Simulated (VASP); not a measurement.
# Ga12HO18 (a cell with a defect) in VASP: single point with HSE06

Aim: the single point of Ga12HO18 (a cell with a defect) with HSE06.

Program: VASP 6.6.1. These are calculated values, not measurements. Logs are shortened: lines on timing, memory, paths and dates and some standing lists are left out, and cuts for length are marked.

### 1 The cell of the first run

The cell holds a defect, 31 atoms: a = 9.250 Å, b = 5.877 Å, c = 6.416 Å, α = 103.29°, β = 103.90°, γ = 90.00°.

### 2 Single point, HSE06

Contents of POSCAR:

```
Ga12HO18
1.0
    0.0000000000      9.2496621800      0.0000000000
   -1.3977182400      0.0000000000      5.7085775500
    6.2279771500     -1.5416103600      0.0067278600
Ga O H
12 18 1
Direct
    0.1134596000      0.6687485800      0.6778304200
    0.2271957900      0.3172970600      0.3111902400
    0.3050844900      0.1996820900      0.8228924300
    0.0238368400      0.7479925300      0.1502237200
    0.4458005900      0.6854876700      0.6768511600
    0.5524893000      0.3070263200      0.3127228400
    0.6357574200      0.2029161500      0.8132158400
    0.3629392700      0.7913450600      0.1750395000
    0.7755112700      0.6831781700      0.6711153400
    0.8763882800      0.3154819300      0.3109024500
    0.9679430600      0.1929376400      0.8158784600
    0.6931295900      0.7906132600      0.1694462100
    0.1686490400      0.7299139600     -0.0009174200
    0.1631349400      0.2440108200      0.9904932800
    0.2709590100      0.4235489300      0.6445729200
    0.0549771300      0.5370239000      0.3345291300
    0.0549144400      0.0725374100      0.3227411300
    0.2710415800      0.8865359400      0.6609976500
    0.4978585300      0.7396555000     -0.0010468000
    0.4995696800      0.2527952700      0.9887101200
    0.6079516200      0.4328702100      0.6457783300
    0.3899323700      0.5613245400      0.3425674600
    0.3871313600      0.1045892200      0.3220036400
    0.6096013600      0.8887701400      0.6643258600
    0.8298733800      0.7323113600     -0.0057310800
    0.8322121300      0.2434978600      0.9892564300
    0.9431828300      0.4211865800      0.6444017600
    0.7230334900      0.5604827100      0.3389601800
    0.7205728800      0.1025507800      0.3227832300
    0.9469637400      0.8797504300      0.6614000200
    1.0867886800      1.0460749200      0.4721461600
```

Contents of INCAR.step1:

```
SYSTEM = Ga12HO18
ALGO = Normal ; EDIFF = 1E-5
ENCUT = 520 ; GGA = PE
GGA_COMPAT = .False. ; ISIF = 2
ISMEAR = -1 ; LASPH = .True.
LCHARG = .False. ; LREAL = Auto
LWAVE = .True. ; NBANDS = 154
NELECT = 264.0 ; NELM = 120
PREC = Accurate ; SIGMA = 0.01
```

Contents of INCAR.step2:

```
SYSTEM = Ga12HO18
ALGO = Normal ; EDIFF = 1E-6
ENCUT = 520 ; GGA = PE
GGA_COMPAT = .False. ; HFSCREEN = 0.2079
ISIF = 2 ; ISMEAR = -1
ISTART = 1 ; LASPH = .True.
LCHARG = .False. ; LHFCALC = .True.
LREAL = Auto ; LWAVE = .False.
NBANDS = 154 ; NELECT = 264.0
NELM = 120 ; PREC = Accurate
PRECFOCK = Fast ; SIGMA = 0.01
```

Contents of KPOINTS:

```
Automatic mesh
0
Gamma
  1 1 1
  0.25 0.25 0.25
```

Potentials or basis: VASP PAW PBE potentials, release 64 (Ga_d, O, H).

Command:

```console
$ cat potpaw_PBE.64/Ga_d/POTCAR potpaw_PBE.64/O/POTCAR potpaw_PBE.64/H/POTCAR > POTCAR
$ cp INCAR.step1 INCAR
$ mpirun -np 1 vasp_std > vasp.out
$ cp INCAR.step2 INCAR
$ mpirun -np 1 vasp_std > vasp.out
```

OUTCAR:

```text
SYSTEM = Ga12HO18
   EDIFF = 1E-6
   ENCUT = 520
   GGA = PE
   HFSCREEN = 0.2079
   ISIF = 2
   ISMEAR = -1
   ISTART = 1
   LASPH = .True.
   LHFCALC = .True.
   LREAL = Auto
   NELECT = 264.0
   NELM = 120
   PREC = Accurate
   PRECFOCK = Fast

 ion  position               nearest neighbor table
   1  0.113  0.669  0.678-  13 1.95  30 1.98  18 1.98  15 2.06  27 2.08  16 2.09
   2  0.227  0.317  0.311-  23 1.94  14 1.94  22 2.02  15 2.02  16 2.06  17 2.17
   3  0.305  0.200  0.823-  20 1.84  14 1.87  18 1.88  15 1.91
   4  0.024  0.748  0.150-  13 1.82  25 1.82  16 1.88  17 1.96
   5  0.446  0.685  0.677-  19 1.96  24 1.96  18 2.00  22 2.04  21 2.12  15 2.17
   6  0.552  0.307  0.313-  23 1.96  29 1.96  20 1.97  21 2.03  28 2.12  22 2.13
   7  0.636  0.203  0.813-  24 1.86  20 1.86  26 1.88  21 1.89
   8  0.363  0.791  0.175-  23 1.85  19 1.86  13 1.86  22 1.89
   9  0.776  0.683  0.671-  24 1.95  25 1.96  30 1.98  28 2.02  21 2.09  27 2.19
  10  0.876  0.315  0.311-  29 1.94  26 1.95  27 2.02  28 2.03  16 2.06  17 2.18
  11  0.968  0.193  0.816-  26 1.85  30 1.86  14 1.87  27 1.90
  12  0.693  0.791  0.169-  29 1.86  19 1.86  25 1.87  28 1.90
  13  0.169  0.730  0.999-   4 1.82   8 1.86   1 1.95
  14  0.163  0.244  0.990-  11 1.87   3 1.87   2 1.94
  15  0.271  0.424  0.645-   3 1.91   2 2.02   1 2.06   5 2.17
  16  0.055  0.537  0.335-   4 1.88  10 2.06   2 2.06   1 2.09
  17  0.055  0.073  0.323-  31 0.98   4 1.96   2 2.17  10 2.18
  18  0.271  0.887  0.661-   3 1.88   1 1.98   5 2.00
  19  0.498  0.740  0.999-   8 1.86  12 1.86   5 1.96
  20  0.500  0.253  0.989-   3 1.84   7 1.86   6 1.97
  21  0.608  0.433  0.646-   7 1.89   6 2.03   9 2.09   5 2.12
  22  0.390  0.561  0.343-   8 1.89   2 2.02   5 2.04   6 2.13
  23  0.387  0.105  0.322-   8 1.85   2 1.94   6 1.96
  24  0.610  0.889  0.664-   7 1.86   9 1.95   5 1.96
  25  0.830  0.732  0.994-   4 1.82  12 1.87   9 1.96
  26  0.832  0.243  0.989-  11 1.85   7 1.88  10 1.95
  27  0.943  0.421  0.644-  11 1.90  10 2.02   1 2.08   9 2.19
  28  0.723  0.560  0.339-  12 1.90   9 2.02  10 2.03   6 2.12
  29  0.721  0.103  0.323-  12 1.86  10 1.94   6 1.96
  30  0.947  0.880  0.661-  11 1.86   1 1.98   9 1.98
  31  0.087  0.046  0.472-  17 0.98

  LATTYP: Found a triclinic cell.
 ALAT       =     5.8771994966
 B/A-ratio  =     1.6412011407
 C/A-ratio  =     2.7541529852
 COS(alpha) =     0.0064926560
 COS(beta)  =     0.5439765005
 COS(gamma) =     0.7621873503

  Lattice vectors:

 A1 = (   1.3977182400,   0.0000000000,  -5.7085775500)
 A2 = (   7.6256953900,  -1.5416103600,  -5.7018496900)
 A3 = (  -9.6605178200,  -6.1664414600, -11.4306108200)

[... 174 lines left out ...]
   EFERMI =   0.00;   METHOD = LEGACY
   ISMEAR =    -1;   SIGMA  =   0.01  broadening in eV -4-tet -1-fermi 0-gaus
   EFERMI_NEDOS =   21; number of points for ismear=-14 and -15
   IALGO  =     38    algorithm
   IMIX   =      1    mixing-type and parameters
     AMIX     =   0.40;   BMIX     =  1.00
     AMIX_MAG =   1.60;   BMIX_MAG =  1.00
  volume/ion in A,a.u.               =      10.61        71.61
  Fermi-wavevector in a.u.,A,eV,Ry     =   1.521380  2.874991 31.491989  2.314596
  Thomas-Fermi vector in A             =   2.630103
   LORBIT       =      0    0 simple, 1 ext, 2 COOP (PROOUT), +10 PAW based schemes
   GGA     = PE    functional components
   LHFCALC =     T    Hartree Fock is set to
   PRECFOCK=fast      Normal, Fast or Accurate (Low or Medium for compatibility)
   ENCUT4O =  -1.0   cutoff for four orbital integrals eV
   NKREDX  =     1    reduce k-point grid by
   NKREDY  =     1    reduce k-point grid by
   NKREDZ  =     1    reduce k-point grid by
   AEXX    =    0.2500 exact exchange contribution
   HFSCREEN=    0.2079 screening length (either q_TF or 0.3 A-1)
   HFSCREENC=   0.2079 screening length for correlation (either q_TF or 0.3 A-1)
   ENCUTFOCK=  -1.0 apply spherical cutoff to Coloumb kernel
   IVDW    =     0    specifies the selected vdW correction
   LEPSILON=     F    determine dielectric tensor
   LRPA    =     F    only Hartree local field effects (RPA)
 non-spin polarized calculation
  energy-cutoff  :      520.00
  volume of cell :      328.94
 maximum number of plane-waves:      8866
 NGX is ok and might be reduce to    70
  NGX = 40; NGY = 24; NGZ = 28

 number of electron     264.0000024 magnetization

 Free energy of the ion-electron system (eV)
  ---------------------------------------------------
  ext. energy  EPLUGINS =         0.00000000
  ---------------------------------------------------
  free energy    TOTEN  =      -235.02750453 eV

  energy without entropy =     -235.02750453  energy(sigma->0) =     -235.02750453

 E-fermi :   2.4382     XC(G=0):  -9.3027

 val. band max:        2.1382643303   @ k =   0.2500   0.2500   0.2500
 cond. band min:       8.0869615244   @ k =   0.2500   0.2500   0.2500
 fundamental gap:      5.9486971941
 Fermi energy:         2.4382414367

 k-point     1 :       0.2500    0.2500    0.2500
  band No.  band energies     occupation
      1     -18.8100      2.00000
      2     -17.5411      2.00000
      3     -17.3619      2.00000
      4     -17.2019      2.00000
      5     -16.9312      2.00000
      6     -16.8955      2.00000
[... 136 lines left out ...]
    143      11.1577      0.00000
    144      11.7422      0.00000
 [bands above 144 left out]

------------------------ aborting loop because EDIFF is reached ----------------------------------------

  FORCE on cell =-STRESS in cart. coord.  units (eV):
  Direction    XX          YY          ZZ          XY          YZ          ZX
  --------------------------------------------------------------------------------------
  -------------------------------------------------------------------------------------
  Total      -22.2059627    -23.0043990    -23.3092717      0.1339432      0.5747299      1.5314954
  in kB     -108.1594692   -112.0484443   -113.5334001      0.6524026      2.7993598      7.4595160
  external PRESSURE =    -111.2471045 kB  Pullay stress =       0.0000000 kB

 VOLUME and BASIS-vectors are now :
 -----------------------------------------------------------------------------
  energy-cutoff  :      520.00
  volume of cell :      328.94
      direct lattice vectors                 reciprocal lattice vectors
     0.000000000  9.249662180  0.000000000     0.026753887  0.108112056  0.006550563
    -1.397718240  0.000000000  5.708577550    -0.000189185  0.000000000  0.175128666
     6.227977150 -1.541610360  0.006727860     0.160523321  0.000000000  0.039303377

 POSITION                                       TOTAL-FORCE (eV/Angst)
 -----------------------------------------------------------------------------------
      3.28679      0.00451      3.82216        -0.000372      0.006984      0.021821
      1.49459      1.62175      1.81341         0.014546      0.128163      0.042654
      4.84586      1.55335      1.14544         0.013104      0.032406      0.010462
     -0.10989     -0.01110      4.27098        -0.049184      0.005059     -0.005774
      3.25729      3.08006      3.91771        -0.034959      0.055608      0.035315
      1.51849      4.62824      1.75479         0.052756      0.001794     -0.033435
[... 23 lines left out ...]
      2.88954      7.73947      5.02657         0.249575      0.002582      0.068378
      2.87612      0.07490      0.26620        -0.477331     -0.028179      0.061958
 -----------------------------------------------------------------------------------
    total drift:                                0.006013     -0.002804      0.015225

  FREE ENERGIE OF THE ION-ELECTRON SYSTEM (eV)
  ---------------------------------------------------
  free  energy   TOTEN  =      -235.0275045275 eV

  energy  without entropy=     -235.0275045275  energy(sigma->0) =     -235.02750453
```

OUTCAR.step1:

```text
SYSTEM = Ga12HO18
   EDIFF = 1E-5
   ENCUT = 520
   GGA = PE
   ISIF = 2
   ISMEAR = -1
   LASPH = .True.
   LREAL = Auto
[... 440 lines left out ...]
      1.51849      4.62824      1.75479        -0.009284     -0.000452      0.003106
[... 23 lines left out ...]
      2.88954      7.73947      5.02657        -0.025435      0.006664      0.005233
      2.87612      0.07490      0.26620         0.094793      0.005939     -0.013313
 -----------------------------------------------------------------------------------
    total drift:                                0.008112     -0.001712      0.015294

  FREE ENERGIE OF THE ION-ELECTRON SYSTEM (eV)
  ---------------------------------------------------
  free  energy   TOTEN  =      -188.0635566733 eV

  energy  without entropy=     -188.0635566733  energy(sigma->0) =     -188.06355667
```

Run time: 23 min. Hardware: 1 thread of AMD EPYC 7R43 (Zen 3), shared host; peak memory 0.55 GiB.

Results:

```yaml
Free_energy: -235.0275 eV
Largest_force: 0.482 eV/Å
```

Forces in eV/Å, atoms in the order of the input:
```
Ga   0.000  0.007  0.022
Ga   0.015  0.128  0.043
Ga   0.013  0.032  0.010
Ga  -0.049  0.005 -0.006
Ga  -0.035  0.056  0.035
Ga   0.053  0.002 -0.033
Ga   0.000 -0.028 -0.018
Ga  -0.015  0.022  0.007
Ga  -0.054 -0.069  0.032
Ga   0.008 -0.136  0.043
Ga   0.032 -0.018 -0.015
Ga  -0.013 -0.017  0.005
O    0.118 -0.072  0.032
O   -0.102  0.009 -0.039
O    0.004 -0.044 -0.077
O   -0.102 -0.003  0.055
O    0.341  0.025 -0.171
O    0.256 -0.004  0.055
O    0.105  0.012  0.082
O   -0.110 -0.035 -0.085
O    0.022  0.016 -0.092
O   -0.023 -0.062  0.055
O   -0.269 -0.024 -0.041
O    0.264  0.010  0.046
O    0.137  0.070  0.042
O   -0.104  0.025 -0.035
O    0.018  0.045 -0.099
O   -0.003  0.049  0.048
O   -0.278  0.025 -0.032
O    0.250  0.003  0.068
H   -0.477 -0.028  0.062
```

Caveat: the k points lie up to 1.10 Å⁻¹ apart; the cell carries a net charge on a neutralising background, which shifts energy and pressure; the cell is charged against a uniform background, so pressure and absolute levels hang on convention; the PAW data sets were made with another functional, which shifts forces and pressure a little.
